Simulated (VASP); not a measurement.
# ScZn (Pm-3m) in VASP: notebook

ScZn is run at these levels: PBEsol; tasks: electric field gradients.

Everything below comes from runs of VASP 6.6.1. Logs are shortened: lines on timing, memory, paths and dates and some standing lists are left out, and cuts for length are marked.

## 1. The cell of the first run

The structure is cubic, space group Pm-3m (No. 221). Conventional cell: a = 3.305 Å, b = 3.305 Å, c = 3.305 Å, α = 90.00°, β = 90.00°, γ = 90.00°. Sc (site symmetry m-3m) has 8 Zn at 2.86 Å and 6 Sc at 3.30 Å within 3.8 Å. Within 3.8 Å of Zn (site symmetry m-3m) lie 8 Sc at 2.86 Å and 6 Zn at 3.30 Å.

## 2. Electric field gradients, PBEsol (18.05 Å³/atom)

File INCAR:

```
SYSTEM = ScZn
PREC = Accurate ; ENCUT = 520
EDIFF = 1E-8 ; ISMEAR = -1
SIGMA = 0.03 ; LREAL = .FALSE.
LASPH = .TRUE. ; NELM = 80
ALGO = Normal ; ISIF = 2
LWAVE = .FALSE. ; LCHARG = .FALSE.
GGA = PS ; LEFG = .TRUE.
NBANDS = 18
```

File KPOINTS:

```
Automatic mesh
0
G
  10 10 10
  0 0 0
```

File POSCAR:

```
ScZn
1.0
    3.3047241796      0.0000000000      0.0000000000
    0.0000000000      3.3047241796      0.0000000000
    0.0000000000      0.0000000000      3.3047241796
Sc Zn
1 1
Direct
    0.0000000000      0.0000000000      0.0000000000
    0.5000000000      0.5000000000      0.5000000000
```

Potentials or basis: VASP PAW PBE potentials, release 64 (Sc_sv, Zn).

Command:

```
> cat potpaw_PBE.64/Sc_sv/POTCAR potpaw_PBE.64/Zn/POTCAR > POTCAR
> mpirun -np 1 vasp_std > vasp.out
```

OUTCAR:

```text
SYSTEM = ScZn
   PREC = Accurate
   ENCUT = 520
   EDIFF = 1E-8
   ISMEAR = -1
   LREAL = .FALSE.
   LASPH = .TRUE.
   NELM = 80
   ISIF = 2
   GGA = PS

 ion  position               nearest neighbor table
   1  0.000  0.000  0.000-   2 2.86   2 2.86   2 2.86   2 2.86   2 2.86   2 2.86   2 2.86   2 2.86

   2  0.500  0.500  0.500-   1 2.86   1 2.86   1 2.86   1 2.86   1 2.86   1 2.86   1 2.86   1 2.86

  LATTYP: Found a simple cubic cell.
 ALAT       =     3.3047241796

  Lattice vectors:

 A1 = (   3.3047241796,   0.0000000000,   0.0000000000)
 A2 = (   0.0000000000,   3.3047241796,   0.0000000000)
 A3 = (   0.0000000000,   0.0000000000,   3.3047241796)

Analysis of symmetry for initial positions (statically):
=====================================================================
 Subroutine PRICEL returns:
 Original cell was already a primitive cell.

 Routine SETGRP: Setting up the symmetry group for a
 simple cubic supercell.

 Subroutine GETGRP returns: Found 48 space group operations
 (whereof 48 operations were pure point group operations)
 out of a pool of 48 trial point group operations.

The static configuration has the point symmetry O_h .

Analysis of symmetry for dynamics (positions and initial velocities):
=====================================================================
 Subroutine PRICEL returns:
 Original cell was already a primitive cell.

 Routine SETGRP: Setting up the symmetry group for a
 simple cubic supercell.

 Subroutine GETGRP returns: Found 48 space group operations
 (whereof 48 operations were pure point group operations)
 out of a pool of 48 trial point group operations.

The dynamic configuration has the point symmetry O_h .

 Subroutine INISYM returns: Found 48 space group operations
 (whereof 48 operations are pure point group operations),
 and found     1 'primitive' translations

----------------------------------------------------------------------------------------

                                     Primitive cell

  volume of cell :      36.0916

  direct lattice vectors                    reciprocal lattice vectors
     3.304724180  0.000000000  0.000000000     0.302597114  0.000000000  0.000000000
     0.000000000  3.304724180  0.000000000     0.000000000  0.302597114  0.000000000
     0.000000000  0.000000000  3.304724180     0.000000000  0.000000000  0.302597114

  length of vectors
     3.304724180  3.304724180  3.304724180     0.302597114  0.302597114  0.302597114

  position of ions in fractional coordinates (direct lattice)
     0.000000000  0.000000000  0.000000000
     0.500000000  0.500000000  0.500000000

  ion indices of the primitive-cell ions
   primitive index   ion index
                 1           1
                 2           2

----------------------------------------------------------------------------------------

 KPOINTS: Automatic mesh

Automatic generation of k-mesh.
 Grid dimensions read from file:
 generate k-points for:   10   10   10

 Generating k-lattice:

  Cartesian coordinates                     Fractional coordinates (reciprocal lattice)
     0.030259711  0.000000000  0.000000000     0.100000000  0.000000000  0.000000000
     0.000000000  0.030259711  0.000000000     0.000000000  0.100000000  0.000000000
     0.000000000  0.000000000  0.030259711     0.000000000  0.000000000  0.100000000

  Length of vectors
     0.030259711  0.030259711  0.030259711

  Shift w.r.t. Gamma in fractional coordinates (k-lattice)
     0.000000000  0.000000000  0.000000000

 Subroutine IBZKPT returns following result:
 ===========================================

 Found     56 irreducible k-points:

 Following reciprocal coordinates:
            Coordinates               Weight
  0.000000  0.000000  0.000000      1.000000
  0.100000  0.000000  0.000000      6.000000
  0.200000  0.000000  0.000000      6.000000
  0.300000  0.000000  0.000000      6.000000
  0.400000  0.000000  0.000000      6.000000
  0.500000  0.000000  0.000000      3.000000
[... 16 lines left out ...]
  0.200000  0.100000  0.100000     24.000000
  0.300000  0.100000  0.100000     24.000000
 [... further k-points ...]
   k-points           NKPTS =     56   k-points in BZ     NKDIM =     56   number of bands    NBANDS=     18
   number of dos      NEDOS =    301   number of ions     NIONS =      2
   total plane-waves  NPLWV =  21952
   dimension x,y,z NGX =    28 NGY =   28 NGZ =   28
   dimension x,y,z NGXF=    56 NGYF=   56 NGZF=   56
   ions per type =               1   1
   NGX,Y,Z   is equivalent  to a cutoff of  14.09, 14.09, 14.09 a.u.
   NGXF,Y,Z  is equivalent  to a cutoff of  28.17, 28.17, 28.17 a.u.
 SYSTEM =  ScZn
   PREC   = accura    normal or accurate (medium, high low for compatibility)
   ISTART =      0    job   : 0-new  1-cont  2-samecut
   ICHARG =      2    charge: 1-file 2-atom 10-const
   ISPIN  =      1    spin polarized calculation?
   LNONCOLLINEAR =      F non collinear calculations
   LSORBIT =      F    spin-orbit coupling
   LASPH  =      T    aspherical Exc in radial PAW
   ENCUT  =  520.0 eV  38.22 Ry    6.18 a.u.   6.14  6.14  6.14*2*pi/ulx,y,z
   NELM   =     80;   NELMIN=  2; NELMDL= -5     # of ELM steps
   EDIFF  = 0.1E-07   stopping-criterion for ELM
   LREAL  =      F    real-space projection
   EDIFFG = 0.1E-06   stopping-criterion for IOM
   NSW    =      0    number of steps for IOM
   IBRION =     -1    ionic relax: 0-MD 1-quasi-New 2-CG
   NFREE  =      0    steps in history (QN), initial steepest desc. (CG)
   ISIF   =      2    stress and relaxation
   ISYM   =      2    0-nonsym 1-usesym 2-fastsym
   POTIM  = 0.5000    time-step for ionic-motion
   TEBEG  =    0.0;   TEEND  =   0.0 temperature during run
   PSTRESS=    0.0 pullay stress
   NELECT =      23.0000    total number of electrons
   NUPDOWN=      -1.0000    fix difference up-down
   EMIN   =  10.00;   EMAX   =-10.00  energy-range for DOS
   EFERMI =   0.00;   METHOD = LEGACY
   ISMEAR =    -1;   SIGMA  =   0.03  broadening in eV -4-tet -1-fermi 0-gaus
   EFERMI_NEDOS =   21; number of points for ismear=-14 and -15
   IALGO  =     38    algorithm
   IMIX   =      4    mixing-type and parameters
     AMIX     =   0.40;   BMIX     =  1.00
     AMIX_MAG =   1.60;   BMIX_MAG =  1.00
  volume/ion in A,a.u.               =      18.05       121.78
  Fermi-wavevector in a.u.,A,eV,Ry     =   1.408799  2.662243 27.003664  1.984713
  Thomas-Fermi vector in A             =   2.530920
   LORBIT       =      0    0 simple, 1 ext, 2 COOP (PROOUT), +10 PAW based schemes
   GGA     = PS    functional components
   LHFCALC =     F    Hartree Fock is set to
   AEXX    =    0.0000 exact exchange contribution
   IVDW    =     0    specifies the selected vdW correction
   LEPSILON=     F    determine dielectric tensor
   LRPA    =     F    only Hartree local field effects (RPA)
 non-spin polarized calculation
  energy-cutoff  :      520.00
  volume of cell :       36.09
 maximum number of plane-waves:       996
 NGX is ok and might be reduce to    28
   NGX = 13   NGY = 13   NGZ = 13

 number of electron      23.0000011 magnetization

 Free energy of the ion-electron system (eV)
  ---------------------------------------------------
  ext. energy  EPLUGINS =         0.00000000
  ---------------------------------------------------
  free energy    TOTEN  =        -8.96270216 eV

  energy without entropy =       -8.95658468  energy(sigma->0) =       -8.95964342

 E-fermi :   3.7767     XC(G=0): -11.1247

 val. band max:        3.7729220194   @ k =   0.5000   0.3000   0.1000
 cond. band min:       3.7880917405   @ k =   0.1000   0.0000   0.0000
 fundamental gap:      0.0151697211
 Fermi energy:         3.7767339771

 k-point     1 :       0.0000    0.0000    0.0000
  band No.  band energies     occupation
      1     -45.5828      2.00000
      2     -24.2153      2.00000
      3     -24.2153      2.00000
      4     -24.2153      2.00000
      5      -4.0104      2.00000
      6      -3.4409      2.00000
[... 10 lines left out ...]
     17       9.3595      0.00000
     18       9.3595      0.00000
[... 463 lines left out ...]
 k-point    24 :       0.3000    0.1000    0.1000
  band No.  band energies     occupation
      1     -45.5672      2.00000
      2     -24.3485      2.00000
      3     -24.2222      2.00000
      4     -24.2206      2.00000
      5      -3.3430      2.00000
      6      -3.2923      2.00000
[... 10 lines left out ...]
     17      11.0044      0.00000
     18      11.3769      0.00000

 [... further k-points ...]

------------------------ aborting loop because EDIFF is reached ----------------------------------------

  FORCE on cell =-STRESS in cart. coord.  units (eV):
  Direction    XX          YY          ZZ          XY          YZ          ZX
  --------------------------------------------------------------------------------------
  -------------------------------------------------------------------------------------
  Total       -0.0007765     -0.0007765     -0.0007765      0.0000000     -0.0000000      0.0000000
  in kB       -0.0344702     -0.0344702     -0.0344702      0.0000000     -0.0000000      0.0000000
  external PRESSURE =      -0.0344702 kB  Pullay stress =       0.0000000 kB

 VOLUME and BASIS-vectors are now :
 -----------------------------------------------------------------------------
  energy-cutoff  :      520.00
  volume of cell :       36.09
      direct lattice vectors                 reciprocal lattice vectors
     3.304724180  0.000000000  0.000000000     0.302597114  0.000000000  0.000000000
     0.000000000  3.304724180  0.000000000     0.000000000  0.302597114  0.000000000
     0.000000000  0.000000000  3.304724180     0.000000000  0.000000000  0.302597114

 POSITION                                       TOTAL-FORCE (eV/Angst)
 -----------------------------------------------------------------------------------
      0.00000      0.00000      0.00000         0.000000      0.000000      0.000000
      1.65236      1.65236      1.65236         0.000000      0.000000      0.000000
 -----------------------------------------------------------------------------------
    total drift:                                0.000000      0.000000      0.000000

  FREE ENERGIE OF THE ION-ELECTRON SYSTEM (eV)
  ---------------------------------------------------
  free  energy   TOTEN  =        -8.9627021619 eV

  energy  without entropy=       -8.9565846763  energy(sigma->0) =       -8.95964342

 Electric field gradients (V/A^2)
---------------------------------------------------------------------
 ion       V_xx      V_yy      V_zz      V_xy      V_xz      V_yz
---------------------------------------------------------------------
   1       0.000     0.000     0.000    -0.000    -0.000    -0.000
   2       0.000     0.000     0.000    -0.000     0.000    -0.000
---------------------------------------------------------------------

 Electric field gradients after diagonalization (V/A^2)
 (convention: |V_zz| > |V_xx| > |V_yy|)
----------------------------------------------------------------------
 ion       V_xx      V_yy      V_zz     asymmetry (V_yy - V_xx)/ V_zz
----------------------------------------------------------------------
   1       0.000     0.000     0.000      -0.556
   2       0.000     0.000     0.000      -0.033
----------------------------------------------------------------------

           NMR quadrupolar parameters

 Cq : quadrupolar parameter    Cq=e*Q*V_zz/h
 eta: asymmetry parameters     (V_yy - V_xx)/ V_zz
 Q  : nuclear electric quadrupole moment in mb (millibarn)
----------------------------------------------------------------------
 ion       Cq(MHz)       eta       Q (mb)
----------------------------------------------------------------------
   1       0.000      -0.556       1.000
   2       0.000      -0.033       1.000
----------------------------------------------------------------------
```

Wall time 45 s (1 thread of Intel Xeon Platinum 8259CL at 2.50GHz (Skylake/Cascade Lake), shared host); peak memory 0.18 GiB.

What came out:

| Quantity | Value |
| --- | --- |
| Free energy | -8.9627 eV |
| Pressure | 0.0 GPa |
| Band gap on the k mesh | zero (an odd number of electrons rules out a gap without spin polarisation) |
| Largest electric field gradient by atom | under 0.05 V/Å² on every atom |

Levels at points of the mesh, in eV from the Fermi level:
| k point | band 9 | band 10 | band 11 | band 12 | band 13 | band 14 | band 15 | band 16 |
| --- | --- | --- | --- | --- | --- | --- | --- | --- |
| (0.00, 0.00, 0.00) | -6.89 | -6.89 | 0.07 | 0.07 | 3.04 | 3.04 | 3.04 | 5.58 |
| (0.50, 0.00, 0.00) | -6.86 | -4.44 | -3.71 | 0.35 | 1.24 | 1.24 | 3.07 | 4.07 |
| (0.50, 0.50, 0.00) | -6.71 | -3.62 | -0.59 | -0.59 | 0.26 | 2.20 | 2.20 | 3.80 |
| (0.50, 0.50, 0.50) | -6.70 | -1.77 | -1.77 | -1.77 | 0.92 | 3.87 | 3.87 | 5.19 |

Caveat: the PAW data sets were made with another functional, which shifts forces and pressure a little.

[end of part 1 of 2]
